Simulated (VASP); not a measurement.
# RhPb (P6/mmm) in VASP: further runs

RhPb is run at these levels: PBEsol; tasks: single point, relaxation of cell and atoms.

Program: VASP 6.6.1. These are calculated values, not measurements. Logs are shortened: lines on timing, memory, paths and dates and some standing lists are left out, and cuts for length are marked.

## Step 1: The cell of the first run

The structure is hexagonal, space group P6/mmm (No. 191). The conventional cell has a = 5.657 Å, b = 5.657 Å, c = 4.451 Å, α = 90.00°, β = 90.00°, γ = 120.00°. Rh (site symmetry mmm) has 6 Pb at 2.76 to 2.83 Å and 4 Rh at 2.83 Å within 3.6 Å. Pb (site symmetry -6m2) has 6 Rh at 2.76 Å and 3 Pb at 3.27 Å within 3.6 Å. Within 3.7 Å of Pb (site symmetry 6/mmm) lie 6 Rh at 2.83 Å.

## Step 2: Single point, PBEsol

File INCAR:

```
SYSTEM = RhPb
ALGO = Normal ; EDIFF = 1E-7
ENCUT = 520 ; GGA = PS
ISIF = 2 ; ISMEAR = -1
LASPH = .TRUE. ; LCHARG = .FALSE.
LREAL = .FALSE. ; LWAVE = .FALSE.
NBANDS = 52 ; NELM = 80
PREC = Accurate ; SIGMA = 0.05
```

File KPOINTS:

```
k-points
0
G
  5 5 5
  0 0 0
```

File POSCAR:

```
RhPb
1.0
    5.6566029826      0.0000000000      0.0000000000
   -2.8283014913      4.8987618820      0.0000000000
    0.0000000000      0.0000000000      4.4507873558
Rh Pb
3 3
Direct
    0.5000000000      0.0000000000      0.0000000000
    0.5000000000      0.5000000000      0.0000000000
    0.0000000000      0.5000000000      0.0000000000
    0.3333333333      0.6666666667      0.5000000000
    0.6666666667      0.3333333333      0.5000000000
    0.0000000000      0.0000000000      0.0000000000
```

Potentials or basis: VASP PAW PBE potentials, release 64 (Rh_pv, Pb_d).

Launch:

```console
$ cat potpaw_PBE.64/Rh_pv/POTCAR potpaw_PBE.64/Pb_d/POTCAR > POTCAR
$ mpirun -np 1 vasp_std > vasp.out
```

OUTCAR:

```text
SYSTEM = RhPb
   EDIFF = 1E-7
   ENCUT = 520
   GGA = PS
   ISIF = 2
   ISMEAR = -1
   LASPH = .TRUE.
   LREAL = .FALSE.
   NELM = 80
   PREC = Accurate

 ion  position               nearest neighbor table
   1  0.500  0.000  0.000-   4 2.76   5 2.76   4 2.76   5 2.76   2 2.83   3 2.83   2 2.83   3 2.83
                             6 2.83   6 2.83
   2  0.500  0.500  0.000-   4 2.76   5 2.76   4 2.76   5 2.76   1 2.83   6 2.83   1 2.83   6 2.83
                             3 2.83   3 2.83
   3  0.000  0.500  0.000-   4 2.76   5 2.76   4 2.76   5 2.76   1 2.83   6 2.83   6 2.83   1 2.83
                             2 2.83   2 2.83
   4  0.333  0.667  0.500-   1 2.76   1 2.76   3 2.76   3 2.76   2 2.76   2 2.76   5 3.27   5 3.27
                             5 3.27   6 3.95   6 3.95   6 3.95   6 3.95   6 3.95   6 3.95
   5  0.667  0.333  0.500-   1 2.76   1 2.76   3 2.76   3 2.76   2 2.76   2 2.76   4 3.27   4 3.27
                             4 3.27   6 3.95   6 3.95   6 3.95   6 3.95   6 3.95   6 3.95
   6  0.000  0.000  0.000-   2 2.83   3 2.83   3 2.83   2 2.83   1 2.83   1 2.83   5 3.95   4 3.95
                             5 3.95   4 3.95   5 3.95   5 3.95   4 3.95   4 3.95   5 3.95   4 3.95

  LATTYP: Found a hexagonal cell.
 ALAT       =     5.6566029826
 C/A-ratio  =     0.7868304298

  Lattice vectors:

 A1 = (   5.6566029826,   0.0000000000,   0.0000000000)
 A2 = (  -2.8283014913,   4.8987618820,   0.0000000000)
 A3 = (   0.0000000000,   0.0000000000,   4.4507873558)

Analysis of symmetry for initial positions (statically):
=====================================================================
 Subroutine PRICEL returns:
 Original cell was already a primitive cell.

 Routine SETGRP: Setting up the symmetry group for a
 hexagonal supercell.

 Subroutine GETGRP returns: Found 24 space group operations
 (whereof 24 operations were pure point group operations)
 out of a pool of 24 trial point group operations.

The static configuration has the point symmetry D_6h.

Analysis of symmetry for dynamics (positions and initial velocities):
=====================================================================
 Subroutine PRICEL returns:
 Original cell was already a primitive cell.

 Routine SETGRP: Setting up the symmetry group for a
 hexagonal supercell.

 Subroutine GETGRP returns: Found 24 space group operations
 (whereof 24 operations were pure point group operations)
 out of a pool of 24 trial point group operations.

The dynamic configuration has the point symmetry D_6h.

 Subroutine INISYM returns: Found 24 space group operations
 (whereof 24 operations are pure point group operations),
 and found     1 'primitive' translations
[... 98 lines left out ...]
   NFREE  =      0    steps in history (QN), initial steepest desc. (CG)
   ISIF   =      2    stress and relaxation
   ISYM   =      2    0-nonsym 1-usesym 2-fastsym
   POTIM  = 0.5000    time-step for ionic-motion
   TEBEG  =    0.0;   TEEND  =   0.0 temperature during run
   PSTRESS=    0.0 pullay stress
   NELECT =      87.0000    total number of electrons
   NUPDOWN=      -1.0000    fix difference up-down
   EMIN   =  10.00;   EMAX   =-10.00  energy-range for DOS
   EFERMI =   0.00;   METHOD = LEGACY
   ISMEAR =    -1;   SIGMA  =   0.05  broadening in eV -4-tet -1-fermi 0-gaus
   EFERMI_NEDOS =   21; number of points for ismear=-14 and -15
   IALGO  =     38    algorithm
   IMIX   =      4    mixing-type and parameters
     AMIX     =   0.40;   BMIX     =  1.00
     AMIX_MAG =   1.60;   BMIX_MAG =  1.00
  volume/ion in A,a.u.               =      20.56       138.72
  Fermi-wavevector in a.u.,A,eV,Ry     =   1.457320  2.753936 28.895807  2.123782
  Thomas-Fermi vector in A             =   2.574135
   LORBIT       =      0    0 simple, 1 ext, 2 COOP (PROOUT), +10 PAW based schemes
   GGA     = PS    functional components
   LHFCALC =     F    Hartree Fock is set to
   AEXX    =    0.0000 exact exchange contribution
   IVDW    =     0    specifies the selected vdW correction
   LEPSILON=     F    determine dielectric tensor
   LRPA    =     F    only Hartree local field effects (RPA)
 non-spin polarized calculation
  energy-cutoff  :      520.00
  volume of cell :      123.33
 maximum number of plane-waves:      3353
 NGX is ok and might be reduce to    42
   NGX = 21   NGY = 21   NGZ = 17

 number of electron      86.9999989 magnetization

 Free energy of the ion-electron system (eV)
  ---------------------------------------------------
  ext. energy  EPLUGINS =         0.00000000
  ---------------------------------------------------
  free energy    TOTEN  =       -36.84098028 eV

  energy without entropy =      -36.82363524  energy(sigma->0) =      -36.83230776

 E-fermi :   9.0503     XC(G=0): -11.8488

 val. band max:        9.0206752289   @ k =   0.4000  -0.0000   0.4000
 cond. band min:       9.0983509677   @ k =   0.2000   0.0000   0.0000
 fundamental gap:      0.0776757388
 Fermi energy:         9.0503479937

 k-point     1 :       0.0000    0.0000    0.0000
  band No.  band energies     occupation
      1     -36.9370      2.00000
      2     -36.7551      2.00000
      3     -36.7548      2.00000
      4     -36.7548      2.00000
      5     -36.7192      2.00000
      6     -36.7192      2.00000
[... 814 lines left out ...]
     51      14.9212      0.00000
     52      15.5369      0.00000

------------------------ aborting loop because EDIFF is reached ----------------------------------------

  FORCE on cell =-STRESS in cart. coord.  units (eV):
  Direction    XX          YY          ZZ          XY          YZ          ZX
  --------------------------------------------------------------------------------------
  -------------------------------------------------------------------------------------
  Total        0.0328337      0.0328337      0.0496759     -0.0000000      0.0000000      0.0000000
  in kB        0.4265320      0.4265320      0.6453230     -0.0000000      0.0000000      0.0000000
  external PRESSURE =       0.4994624 kB  Pullay stress =       0.0000000 kB

 VOLUME and BASIS-vectors are now :
 -----------------------------------------------------------------------------
  energy-cutoff  :      520.00
  volume of cell :      123.33
      direct lattice vectors                 reciprocal lattice vectors
     5.656602983  0.000000000  0.000000000     0.176784548  0.102066606  0.000000000
    -2.828301491  4.898761882  0.000000000     0.000000000  0.204133212  0.000000000
     0.000000000  0.000000000  4.450787356     0.000000000  0.000000000  0.224679348

 POSITION                                       TOTAL-FORCE (eV/Angst)
 -----------------------------------------------------------------------------------
      2.82830      0.00000      0.00000         0.000000      0.000000      0.000000
      1.41415      2.44938      0.00000         0.000000      0.000000      0.000000
     -1.41415      2.44938      0.00000         0.000000      0.000000      0.000000
     -0.00000      3.26584      2.22539        -0.000000     -0.000000      0.000000
      2.82830      1.63292      2.22539         0.000000      0.000000      0.000000
      0.00000      0.00000      0.00000         0.000000      0.000000      0.000000
 -----------------------------------------------------------------------------------
    total drift:                                0.000000     -0.000000     -0.000000

  FREE ENERGIE OF THE ION-ELECTRON SYSTEM (eV)
  ---------------------------------------------------
  free  energy   TOTEN  =       -36.8409802830 eV

  energy  without entropy=      -36.8236352402  energy(sigma->0) =      -36.83230776
```

It took 70 s on 1 thread of Intel Xeon Platinum 8488C (Sapphire Rapids), shared host; peak memory 0.27 GiB.

Results:

| Item | Value |
| --- | --- |
| Free energy | -36.8410 eV |
| Pressure | 0.0 GPa |
| Band gap on the k mesh | zero (an odd number of electrons rules out a gap without spin polarisation) |

Caveat: the PAW data sets were made with another functional, which shifts forces and pressure a little; spin-orbit coupling is left out, which moves the levels of the heavy elements.

## Step 3: Single point, PBEsol

File INCAR:

```
PREC = Accurate ; ENCUT = 520
EDIFF = 1E-6 ; ISMEAR = -1
SIGMA = 0.05 ; LREAL = F
LASPH = T ; NELM = 60
ALGO = Normal ; ISIF = 2
LWAVE = F ; LCHARG = F
GGA = PS ; NBANDS = 52
```

File KPOINTS:

```
Automatic mesh
0
Gamma
  6 6 7
```

POSCAR is that of step 2.

Potentials or basis: VASP PAW PBE potentials, release 64 (Rh_pv, Pb_d).

Launch:

```console
$ cat potpaw_PBE.64/Rh_pv/POTCAR potpaw_PBE.64/Pb_d/POTCAR > POTCAR
$ mpirun -np 1 vasp_std > vasp.out
```

Wall time 1.8 min (1 thread of Intel Xeon Platinum 8488C (Sapphire Rapids), shared host); peak memory 0.32 GiB.

Results (log left out):

```
Free energy            : -36.8472 eV
Pressure               : 0.0 GPa
Band gap on the k mesh : zero (an odd number of electrons rules out a gap without spin polarisation)
```

Stress tensor (GPa, compression positive):
```
 0.28  0.00  0.00
 0.00  0.28  0.00
 0.00  0.00 -0.47
```

Levels at points of the mesh, in eV from the Fermi level:
```tsv
k point	band 41	band 42	band 43	band 44	band 45	band 46
(0.00, 0.00, 0.00)	-0.89	-0.86	-0.86	-0.03	0.66	2.04
(0.50, 0.00, 0.00)	-1.02	-0.89	0.85	1.04	1.73	1.80
```

Caveat: the PAW data sets were made with another functional, which shifts forces and pressure a little; spin-orbit coupling is left out, which moves the levels of the heavy elements.

[end of part 1 of 2]
